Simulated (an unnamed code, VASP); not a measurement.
# WN2 in two plane-wave programs, part 2 of 2

Aim: how closely do two programs agree when they are given the same cell, functional and k mesh? The cell is taken from a series of VASP runs on this material, whose earlier steps may have relaxed, scaled or displaced it; both programs get it as it stands.

VASP 6.6.1 and the unnamed code.

So far: The starting structure; VASP: zone-centre phonons, LDA.

### Step 2. VASP: zone-centre phonons, LDA (continued)

Level of this step: LDA, no spin polarisation; plane waves and PAW (W, N) (VASP).

Numbers of over 12 decimals in the logs are rounded to 6 here.

From OUTCAR (step 2):

```text
ion  position               nearest neighbor table
   1  0.667  0.333  0.500-   2 2.09   3 2.09   2 2.09   3 2.09   2 2.09   3 2.09
   2  0.000  0.000  0.819-   3 1.41   1 2.09   1 2.09   1 2.09
   3  0.000  0.000  0.181-   2 1.41   1 2.09   1 2.09   1 2.09

  LATTYP: Found a hexagonal cell.
 ALAT       =     2.9164120520
 C/A-ratio  =     1.3376398569

 Subroutine GETGRP returns: Found 12 space group operations
 (whereof 12 operations were pure point group operations)

The static configuration has the point symmetry D_3h.

 Found    180 irreducible k-points:

   k-points           NKPTS =    180   k-points in BZ     NKDIM =    180   number of bands    NBANDS=     14

   dimension x,y,z NGX =    24 NGY =   24 NGZ =   30
   dimension x,y,z NGXF=    48 NGYF=   48 NGZF=   60

   ENCUT  =  520.0 eV  38.22 Ry    6.18 a.u.   5.42  5.42  7.25*2*pi/ulx,y,z

   NELECT =      16.0000    total number of electrons

 k-points in reciprocal lattice and weights: Automatic mesh
   0.00000000  0.00000000  0.00000000       0.000
   0.06250000 -0.00000000  0.00000000       0.002
   0.12500000 -0.00000000  0.00000000       0.002
   0.18750000 -0.00000000  0.00000000       0.002
   0.25000000 -0.00000000  0.00000000       0.002
   0.31250000 -0.00000000  0.00000000       0.002
   0.37500000 -0.00000000  0.00000000       0.002
   0.43750000 -0.00000000  0.00000000       0.002
   0.50000000 -0.00000000  0.00000000       0.001
[...]
0.37500000  0.25000000  0.50000000       0.002
   0.31250000  0.31250000  0.50000000       0.002

 average (electrostatic) potential at core
       1 -38.8229       2 -62.2077       3 -62.2077

  Total       -2.0628241     -2.0628241     -2.1965022      0.0000000     -0.0000000      0.0000000
  in kB     -115.0154782   -115.0154782   -122.4688764      0.0000000     -0.0000000      0.0000000
  external PRESSURE =    -117.4999443 kB  Pullay stress =       0.0000000 kB

  energy-cutoff  :      520.00
  volume of cell :       28.74
      direct lattice vectors                 reciprocal lattice vectors
     2.916412052  0.000000000  0.000000000     0.342887076  0.197965945  0.000000000
    -1.458206026  2.525686925  0.000000000     0.000000000  0.395931891  0.000000000
     0.000000000  0.000000000  3.901109000     0.000000000  0.000000000  0.256337365

 POSITION                                       TOTAL-FORCE (eV/Angst)
 -----------------------------------------------------------------------------------
      1.45821      0.84190      1.95055        -0.000000      0.000000      0.000000
      0.00000      0.00000      3.19379         0.000000     -0.000000     -0.000268
      0.00000      0.00000      0.70732         0.000000     -0.000000      0.000268
 -----------------------------------------------------------------------------------
    total drift:                                0.000000     -0.000000      0.000000

 MACROSCOPIC STATIC DIELECTRIC TENSOR (including local field effects in DFT)
 ------------------------------------------------------
          14.864928     0.000000     0.000000
           0.000000    14.864928    -0.000000
           0.000000    -0.000000    11.030741
 ------------------------------------------------------

 PIEZOELECTRIC TENSOR (including local field effects)  for field in x, y, z        (C/m^2)
          XX          YY          ZZ          XY          YZ          ZX
  --------------------------------------------------------------------------------
  x    -0.00000     0.00000     0.00000     0.76413     0.00000     0.00000
  y     0.76413    -0.76413     0.00000     0.00000     0.00000     0.00000
  z     0.00000     0.00000     0.00000     0.00000     0.00000     0.00000

 BORN EFFECTIVE CHARGES (including local field effects) (in |e|, cummulative output)
 ---------------------------------------------------------------------------------
 ion    1
    1     0.34057     0.00000     0.00000
    2     0.00000     0.34057     0.00000
    3    -0.00000     0.00000    -0.50047
 ion    2
    1    -0.17029     0.00000     0.00000
    2    -0.00000    -0.17029     0.00000
    3     0.00000     0.00000     0.25024
 ion    3
    1    -0.17029     0.00000     0.00000
    2    -0.00000    -0.17029     0.00000
    3    -0.00000    -0.00000     0.25024

 Eigenvectors and eigenvalues of the dynamical matrix
 ----------------------------------------------------

   1 f  =   31.869506 THz   200.242010 2PiTHz 1063.052284 cm-1   131.801626 meV
             X         Y         Z           dx          dy          dz
      1.458206  0.841896  1.950554     0.000000    0.000000    0.000000
      0.000000  0.000000  3.193788    -0.000000    0.000000   -0.707107
      0.000000  0.000000  0.707321     0.000000   -0.000000    0.707107

   2 f  =   22.029199 THz   138.413541 2PiTHz  734.814991 cm-1    91.105407 meV
             X         Y         Z           dx          dy          dz
      1.458206  0.841896  1.950554     0.000000    0.000000    0.363527
      0.000000  0.000000  3.193788    -0.000000    0.000000   -0.658729
      0.000000  0.000000  0.707321     0.000000   -0.000000   -0.658729

   3 f  =   19.188562 THz   120.565291 2PiTHz  640.061534 cm-1    79.357480 meV
             X         Y         Z           dx          dy          dz
      1.458206  0.841896  1.950554     0.000000   -0.000000   -0.000000
      0.000000  0.000000  3.193788    -0.000000    0.707107    0.000000
      0.000000  0.000000  0.707321     0.000000   -0.707107    0.000000

   4 f  =   19.188562 THz   120.565291 2PiTHz  640.061534 cm-1    79.357480 meV
             X         Y         Z           dx          dy          dz
      1.458206  0.841896  1.950554     0.000000   -0.000000   -0.000000
      0.000000  0.000000  3.193788     0.707107    0.000000    0.000000
      0.000000  0.000000  0.707321    -0.707107   -0.000000   -0.000000

   5 f  =   16.653483 THz   104.636923 2PiTHz  555.500415 cm-1    68.873243 meV
             X         Y         Z           dx          dy          dz
      1.458206  0.841896  1.950554    -0.000000    0.363539   -0.000000
      0.000000  0.000000  3.193788     0.000001   -0.658726    0.000000
      0.000000  0.000000  0.707321     0.000001   -0.658726    0.000000

   6 f  =   16.653483 THz   104.636923 2PiTHz  555.500415 cm-1    68.873243 meV
             X         Y         Z           dx          dy          dz
      1.458206  0.841896  1.950554    -0.363539   -0.000000    0.000000
      0.000000  0.000000  3.193788     0.658726    0.000001    0.000000
      0.000000  0.000000  0.707321     0.658726    0.000001    0.000000

   7 f/i=    0.000400 THz     0.002511 2PiTHz    0.013331 cm-1     0.001653 meV
             X         Y         Z           dx          dy          dz
      1.458206  0.841896  1.950554    -0.505914    0.782234    0.000000
      0.000000  0.000000  3.193788    -0.139603    0.215851    0.000000
      0.000000  0.000000  0.707321    -0.139603    0.215851    0.000000

   8 f/i=    0.000400 THz     0.002511 2PiTHz    0.013331 cm-1     0.001653 meV
             X         Y         Z           dx          dy          dz
      1.458206  0.841896  1.950554     0.782234    0.505914    0.000000
      0.000000  0.000000  3.193788     0.215851    0.139603    0.000000
      0.000000  0.000000  0.707321     0.215851    0.139603    0.000000

   9 f/i=    0.000831 THz     0.005221 2PiTHz    0.027716 cm-1     0.003436 meV
             X         Y         Z           dx          dy          dz
      1.458206  0.841896  1.950554    -0.000000   -0.000000    0.931584
      0.000000  0.000000  3.193788    -0.000000   -0.000000    0.257052
      0.000000  0.000000  0.707321    -0.000000   -0.000000    0.257052

 MACROSCOPIC STATIC DIELECTRIC TENSOR IONIC CONTRIBUTION
 ------------------------------------------------------
           0.026490     0.000000    -0.000000
           0.000000     0.026490    -0.000000
          -0.000000    -0.000000     0.032693
 ------------------------------------------------------

 ELASTIC MODULI CONTR FROM IONIC RELAXATION (kBar)
 Direction    XX          YY          ZZ          XY          YZ          ZX
 --------------------------------------------------------------------------------
 XX        -291.4476   -236.6796    234.7269     -0.0000     -0.0000      0.0000
 YY        -236.6796   -291.4476    234.7269      0.0000     -0.0000     -0.0000
 ZZ         234.7269    234.7269   -208.6494      0.0000      0.0000      0.0000
 XY          -0.0000      0.0000      0.0000    -27.3840      0.0000      0.0000
 YZ          -0.0000     -0.0000      0.0000      0.0000   -481.4366     -0.0000
 ZX           0.0000     -0.0000      0.0000      0.0000     -0.0000   -486.0481
 --------------------------------------------------------------------------------

 PIEZOELECTRIC TENSOR IONIC CONTR  for field in x, y, z        (C/m^2)
          XX          YY          ZZ          XY          YZ          ZX
  --------------------------------------------------------------------------------
  x    -0.00000    -0.00000     0.00000    -0.02534    -0.00000     0.00000
  y    -0.02534     0.02534     0.00000    -0.00000     0.00000     0.00000
  z     0.00000     0.00000    -0.00000     0.00000     0.00000    -0.00000
```

This run has no spin polarisation, so a moment on W, if there is one, isn't seen. The dielectric response converges more slowly with the mesh than energies do, so tensor and charges may still move on a finer one. The data set W keeps the semicore shell frozen, which is cheaper and a little less accurate.

### Step 3. The unnamed code: zone-centre phonons, LDA

The unnamed code runs on its default PAW (the set named soft_2) files.

The same cell, functional (in two slightly different forms) and mesh now go to the unnamed code, which takes its cutoff from its data sets.

File input.yaml:

```yaml
crystal:
  lattice:
    - [2.916412052, 0.0, 0.0]
    - [-1.458206026, 2.525686925, 0.0]
    - [0.0, 0.0, 3.901109]
  atoms:
    - { symbol: W, position: [0.666666667, 0.333333333, 0.5] }
    - { symbol: "N", position: [0.0, 0.0, 0.8186871554] }
    - { symbol: "N", position: [0.0, 0.0, 0.1813128446] }
hamiltonian:
  xc: lda
  pseudopotentials: { kind: paw }
kpoints:
  mp_grid: { grid: [16, 16, 10] }
scf:
  occupations: { method: fixed }
phonons:
  method: dfpt
  qpoints: [[0, 0, 0]]
  dielectric: true
  rigid_motions: translations
```

Started as:

```bash
> dft run input.yaml --threads 4 --pin off --max-ram 9216MiB --backend cpu --events-out ev --progress --plain --runs-dir out
```

Output:

```text
Engine: dft, aarch64-unknown-linux-gnu
Pseudopotentials: kind: paw
Pseudopotential: W, paw, valence charge 14, recommended cutoff 420 eV (normal), W.paw
Pseudopotential: N, paw, valence charge 5, recommended cutoff 420 eV (normal), N.paw
Functional definition: SPW92
  exchange = slater_x
  correlation = pw_c
Crystal: 3 atoms, lattice volume = 28.735 Å³
Basis set: ecut = 420 eV, 565 PW (Γ), exchange–correlation on 40×40×54 points (8 copies of the dense FFT grid, shifted against one another)
Bands: 16, of which v1, the nominal top of the filled ones, is band 12 counted from 1 (11 counted from 0)
Symmetry: 12 space group operations
k-points: 690 of 2560 (irreducible under 2 space group operations, time reversal used)
Non-local potential: W, projectors of the file, l = 0: 3, l = 1: 2, l = 2: 2, l = 3: 1
Non-local potential: N, projectors of the file, l = 0: 2, l = 1: 2, l = 2: 1
PAW form: soft (Blöchl's): semilocal exchange-correlation on the pseudo side does not see the compensation charge
PAW frozen core: W, regenerated for the run's functional, and the local potential with it (the file was generated under x = pbe(κ = 0.804, μ = 0.219515), c = pbe(β = 0.066725))
PAW frozen core: N, regenerated for the run's functional, and the local potential with it (the file was generated under x = pbe(κ = 0.804, μ = 0.219515), c = pbe(β = 0.066725))
PAW one-centre angular grid: W, 590 points (default); XC on 64 Gauss nodes
PAW one-centre angular grid: N, 110 points (default); XC on 64 Gauss nodes
Initial density: superposition of atomic densities (neutral atoms: chi_scale 0, normalization atom), corrected by the library's trained network
Initial wavefunctions: pseudopotential atomic-orbital guess
Functional: x = slater, c = lda
SCF iter   1: F=—  HF=-10879.175102 eV  |F-HF|=—  |Δ(HF+E_count)|=         —  Δρ=1.90e-2  dr2=1.05e-1  ethr=1.77e-3  ⟨swp⟩=4.4  Hψ=51517  notcnv=0  defer=1179
preconditioner: auto → none  [insulator: Δε(μ)=1.248 eV  Ē_g=11.713 eV  n_scr=8 (ndim 8)  ℏωp=27.7 eV  f_vac=0.001  ε∞_Penn≈6.6]
SCF iter   2: F=—  HF=-10879.181830 eV  |F-HF|=—  |Δ(HF+E_count)|=   6.73e-3  Δρ=1.74e-2  dr2=1.27e-1  ethr=4.38e-4  ⟨swp⟩=2.3  Hψ=21849  notcnv=0  defer=1336
SCF iter   3: F=—  HF=-10879.154805 eV  |F-HF|=—  |Δ(HF+E_count)|=   2.70e-2  Δρ=5.01e-3  dr2=2.25e-3  ethr=4.38e-4  ⟨swp⟩=2.1  Hψ=16580  notcnv=0  defer=1359
SCF iter   4: F=—  HF=-10879.154496 eV  |F-HF|=—  |Δ(HF+E_count)|=   3.08e-4  Δρ=4.99e-4  dr2=3.93e-5  ethr=9.38e-6  ⟨swp⟩=2.4  Hψ=20484  notcnv=0  defer=1380
SCF iter   5: F=—  HF=-10879.154489 eV  |F-HF|=—  |Δ(HF+E_count)|=   7.07e-6  Δρ=8.99e-5  dr2=5.81e-7  ethr=1.64e-7  ⟨swp⟩=2.0  Hψ=18133  notcnv=0  defer=518
SCF iter   6: F=—  HF=-10879.154489 eV  |F-HF|=—  |Δ(HF+E_count)|=   6.07e-7  Δρ=2.28e-5  dr2=9.99e-8  ethr=2.42e-9  ⟨swp⟩=1.7  Hψ=15898  notcnv=0  defer=18
SCF iter   7: F=—  HF=-10879.154489 eV  |F-HF|=—  |Δ(HF+E_count)|=   2.56e-8  Δρ=1.69e-6  dr2=1.15e-9  ethr=4.16e-10  ⟨swp⟩=2.7  Hψ=17993  notcnv=0  defer=18
SCF iter   8: F=-10879.154489 eV  HF=-10879.154489 eV  |F-HF|=4.37e-11  |Δ(HF+E_count)|=  2.51e-10  Δρ=4.90e-7  dr2=6.07e-11  ethr=1.00e-12  ⟨swp⟩=9.8  Hψ=70492  notcnv=0
SCF 1 converged in 8 iterations: F = -10879.154489 eV  dr2 = 6.07e-11
  greatest PAW one-centre occupation: 1.000 electrons in one spin orbital (limit 2), on the W atom at site 0 (counted from 0), in its partial waves of l = 0
NSCF: frozen V_eff on 2 k-points
DFPT response loops at Γ: preconditioner auto → Resta (q_TF=auto, 2.648 Å⁻¹)  ε∞=7.0 (no band partly filled); β = 1.00, the filter's whole step (`scf.mixing.beta` (0.50) is not read by the response loops at its default; to damp them type it under 1.00, their step now; it binds the ground state too); Broyden in place of MSR1
── the response to a field inside a basis, on 16×16×10 k-points: an SCF that follows is theirs, and a resumed run solves both again ──
Bands: 13, of which v1, the nominal top of the filled ones, is band 12 counted from 1 (11 counted from 0)
k-points: 360 of 2560 (irreducible under 4 space group operations, time reversal used)
Initial density: handed on by an earlier stage of this run
Initial wavefunctions: pseudopotential atomic-orbital guess (no wavefunctions were taken with the density)
Eigensolver: Dense (360 Hₖ)
SCF iter   1: F=—  HF=-10879.159516 eV  |F-HF|=—  |Δ(HF+E_count)|=         —  Δρ=7.62e-4  dr2=2.61e-5  ethr=1.00e-1
preconditioner: auto → none  [insulator: Δε(μ)=1.266 eV  Ē_g=10.153 eV  n_scr=8 (ndim 8)  ℏωp=27.7 eV  f_vac=0.000  ε∞_Penn≈8.4]
SCF iter   2: F=—  HF=-10879.159516 eV  |F-HF|=—  |Δ(HF+E_count)|=   3.44e-7  Δρ=3.91e-4  dr2=1.70e-5  ethr=1.09e-7
SCF iter   3: F=—  HF=-10879.159518 eV  |F-HF|=—  |Δ(HF+E_count)|=   1.96e-6  Δρ=2.56e-4  dr2=1.71e-5  ethr=7.10e-8
SCF iter   4: F=-10879.159515 eV  HF=-10879.159515 eV  |F-HF|=1.17e-8  |Δ(HF+E_count)|=   3.26e-6  Δρ=2.88e-5  dr2=6.99e-8  ethr=7.10e-8
SCF 1 converged in 4 iterations: F = -10879.159515 eV  dr2 = 6.99e-8
DFPT response loops at Γ: preconditioner auto → Resta (q_TF=auto, 2.648 Å⁻¹)  ε∞=6.9 (no band partly filled); β = 1.00, the filter's whole step (`scf.mixing.beta` (0.50) is not read by the response loops at its default; to damp them type it under 1.00, their step now; it binds the ground state too); Broyden in place of MSR1
SCF converged after 8 iterations
Free energy (F): -10879.154489 eV
Harris-Foulkes:  -10879.154489 eV  (|F-HF|=4.37e-11)
Internal energy: -10879.154489 eV  (E = F + TS)
E sigma→0 (E₀):  -10879.154489 eV
Fermi energy:    17.288636 eV
--- Per-component energies (eV) ---
  E_band       = -94.503474
  E_kinetic    = 714.165959
  E_local      = -1069.355134  (includes V_loc(G=0)·N_el)
  E_nonlocal   = 98.440471
  E_hartree    = 361.520887
  E_xc         = -383.881379
  E_vxc        = -390.746958  (∫ρ·V_xc dr)
  E_paw        = -8545.492357  (= ΣΔE_a)
  E_vpaw       = -170.049711  (= ΣTr[D̂ρ^β])
  E_aug_tail   = 0.000136  (compensation charges beyond the density's cutoff)
  E_ewald      = -2054.996313
  E_core_change = 0.443241  (= ΣΔE_core)
  E_smearing   = -0.000000  (= −TS)
  E_closure    = 0.000000  (closes the sum)
  Σ components = -10879.154489   (vs F -10879.154489, Δ=0.00e0)
--- Band table (eV; the first three rows and the last of 690) ---
  k-point 0: bands = [... 8 lower, 11.2544, 15.2439, 15.2439, 16.1308, 18.6392, 18.6392, 20.8685, 21.5864]
  k-point 1: bands = [... 8 lower, 11.3095, 15.0153, 15.0153, 16.0622, 18.8521, 18.8521, 20.8998, 21.5577]
  k-point 2: bands = [... 8 lower, 11.4718, 14.4850, 14.4850, 15.8070, 19.2871, 19.2871, 21.0363, 21.5298]
  k-point 689: bands = [... 8 lower, 11.4353, 12.1910, 15.1219, 16.5249, 18.5256, 21.0727, 21.5308, 22.2937]
--- Phonons (Γ-DFPT): 4 representative perturbations + reference, on 690 of 2560 k-points (Σ response iterations 12) ---
  k mesh reduced under 2 symmetry operations, with k and −k counted as one. Each operation leaves every solved perturbation unchanged. A smaller set is not considered because the run solves the response to a homogeneous field
  ASR residual: 3.352e-4 → 0.000e0 eV/Å²; symmetrization residual: 3.143e-6 eV/Å²
  ASR residual per site (eV/Å²): 3.35e-4 1.86e-4 1.86e-4
  Γ frequencies (cm⁻¹): 0.00 0.00 0.00 544.98 544.98 633.99 633.99 727.53 1047.22
  ε∞ (high-frequency dielectric tensor):
       15.025081     0.000000     0.000000
        0.000000    15.025081     0.000000
        0.000000     0.000000    11.023984
  ε⁰ (static dielectric tensor: ions relaxed, cell fixed):
       15.059197    -0.000000     0.000000
       -0.000000    15.059197     0.000000
        0.000000     0.000000    11.052707
  ε⁰ − ε∞ (ionic part):
        0.034116    -0.000000     0.000000
       -0.000000     0.034116     0.000000
        0.000000     0.000000     0.028723
  softest optical mode at Γ: 544.98 cm⁻¹; the repairs (sum rule, projections) moved no ω² at Γ by more than (2.04 cm⁻¹)²
  Born effective charges Z* (e; rows j = field, columns β = displacement):
    site 0:
         0.37927   -0.00000    0.00000
        -0.00000    0.37927    0.00000
         0.00000    0.00000   -0.46457
    site 1:
        -0.18963    0.00000    0.00000
         0.00000   -0.18963    0.00000
         0.00000   -0.00000    0.23228
    site 2:
        -0.18963    0.00000   -0.00000
         0.00000   -0.18963   -0.00000
        -0.00000    0.00000    0.23228
  Z* charge neutrality: 3.067e-3 e pre-enforcement
  solved inside a basis spanned on kpoints, on 16×16×10 k-points, its susceptibility summed on 22×22×14: ε∞ is read to err by 4.8e-2, Z* by 1.9e-2 e (field_mesh: kpoints solves on kpoints); Z* is corrected for what the basis lacks
  optical modes at Γ without the LO–TO term, one row a degenerate level:
      ω (cm⁻¹)  modes    IR ((D/Å)²/amu)
        544.98      2             0.2730
        633.99      2             0.0000
        727.53      1             0.2048
       1047.22      1             0.0000
  optical modes at Γ + LO–TO along q̂ = [1.0000, 0.0000, 0.0000]:
      ω (cm⁻¹)  modes    IR ((D/Å)²/amu)
        544.98      1             0.1365
        545.60      1             0.1365
[...]
optical modes at Γ + LO–TO along q̂ = [0.0000, 1.0000, 0.0000]:
      ω (cm⁻¹)  modes    IR ((D/Å)²/amu)
[...]
545.60      1             0.1365
        633.99      2             0.0000
        727.53      1             0.2048
       1047.22      1             0.0000
  optical modes at Γ + LO–TO along q̂ = [0.0000, 0.0000, 1.0000]:
      ω (cm⁻¹)  modes    IR ((D/Å)²/amu)
        544.98      2             0.2730
        633.99      2             0.0000
        728.48      1             0.2048
       1047.22      1             0.0000
--- Phonons (arbitrary-q DFPT): 1 explicit q-point ---
  q = [0, 0, 0] (of the zone-centre solve; hermiticity 1.28e-7, symmetrization 1.02e-8): 0.00 0.00 0.00 544.98 544.98 633.99 633.99 727.53 1047.22
  sum rule: each row above includes the acoustic sum rule's correction from the zone centre's row sums; it moved no ω² by more than (1.90 cm⁻¹)²
```

Wall time 82 s (4 threads of Arm Neoverse V2, shared host); peak memory 1.5 GiB.

### Step 4. Differences

Known differences besides the potentials themselves: the two LDA forms differ slightly; the data sets hold 24 valence electrons in the unnamed code (default PAW (the set named soft_2) files) and 16 in VASP; the cutoff is 420 eV in the unnamed code and 520 eV in VASP; VASP's log shows a relativistic correction to its local exchange, the unnamed code's none. Total energies have different zeros and are not compared.

Both answers:

| quantity | unnamed code | VASP | difference |
| --- | --- | --- | --- |
| ε∞ xx | 15.03 | 14.86 | +1.08 % |
| ε∞ yy | 15.03 | 14.86 | +1.08 % |
| ε∞ zz | 11.02 | 11.03 | -0.06 % |
| Born charge of W1 (mean of the diagonal) (e) | 0.10 | 0.06 | +0.04 |
| Born charge of N2 (mean of the diagonal) (e) | -0.05 | -0.03 | -0.02 |
| optical mode 1 to 2 (cm⁻¹) | 545.0 | 555.5 | -1.89 % |
| optical mode 3 to 4 (cm⁻¹) | 634.0 | 640.1 | -0.95 % |
| optical mode 5 (cm⁻¹) | 727.5 | 734.8 | -0.99 % |
| optical mode 6 (cm⁻¹) | 1047.2 | 1063.1 | -1.49 % |

Modes are paired by rising frequency and degeneracy, not by their patterns, so a pair may still set unlike modes beside each other.

### Step 5. Outcome

```yaml
r_m_s_difference_of_the_optical_zone_centre_modes_each_program_s_sorted_by_frequency_zone_centre_phonons_lda: 10.0 cm⁻¹
difference_in_optical_mode_1_to_2_zone_centre_phonons_lda: -1.9 %
```

**Reading.** The r.m.s. difference of the optical zone-centre modes, each program's sorted by frequency is 10.0 cm⁻¹ (zone-centre phonons, LDA). Among the rows given in per cent, the largest difference of the zone-centre phonons, LDA pair is in optical mode 1 to 2, -1.9 %. Such differences can come from data sets, numerical settings and the points named under the comparisons, not from the functional's error against experiment.

[Lines on the potential files, build, host, timing and source positions are cut from VASP's logs without a mark.]

[Logs are printed without paths, hosts, clocks, repeated set-up lines and the standing remarks that a program may print on its own settings, such as how far it seeks lower states.]

[Hosts, paths, dates, database ids (printed as entryN), source tags and the programs' standing remarks are cut or masked in the printed files.]
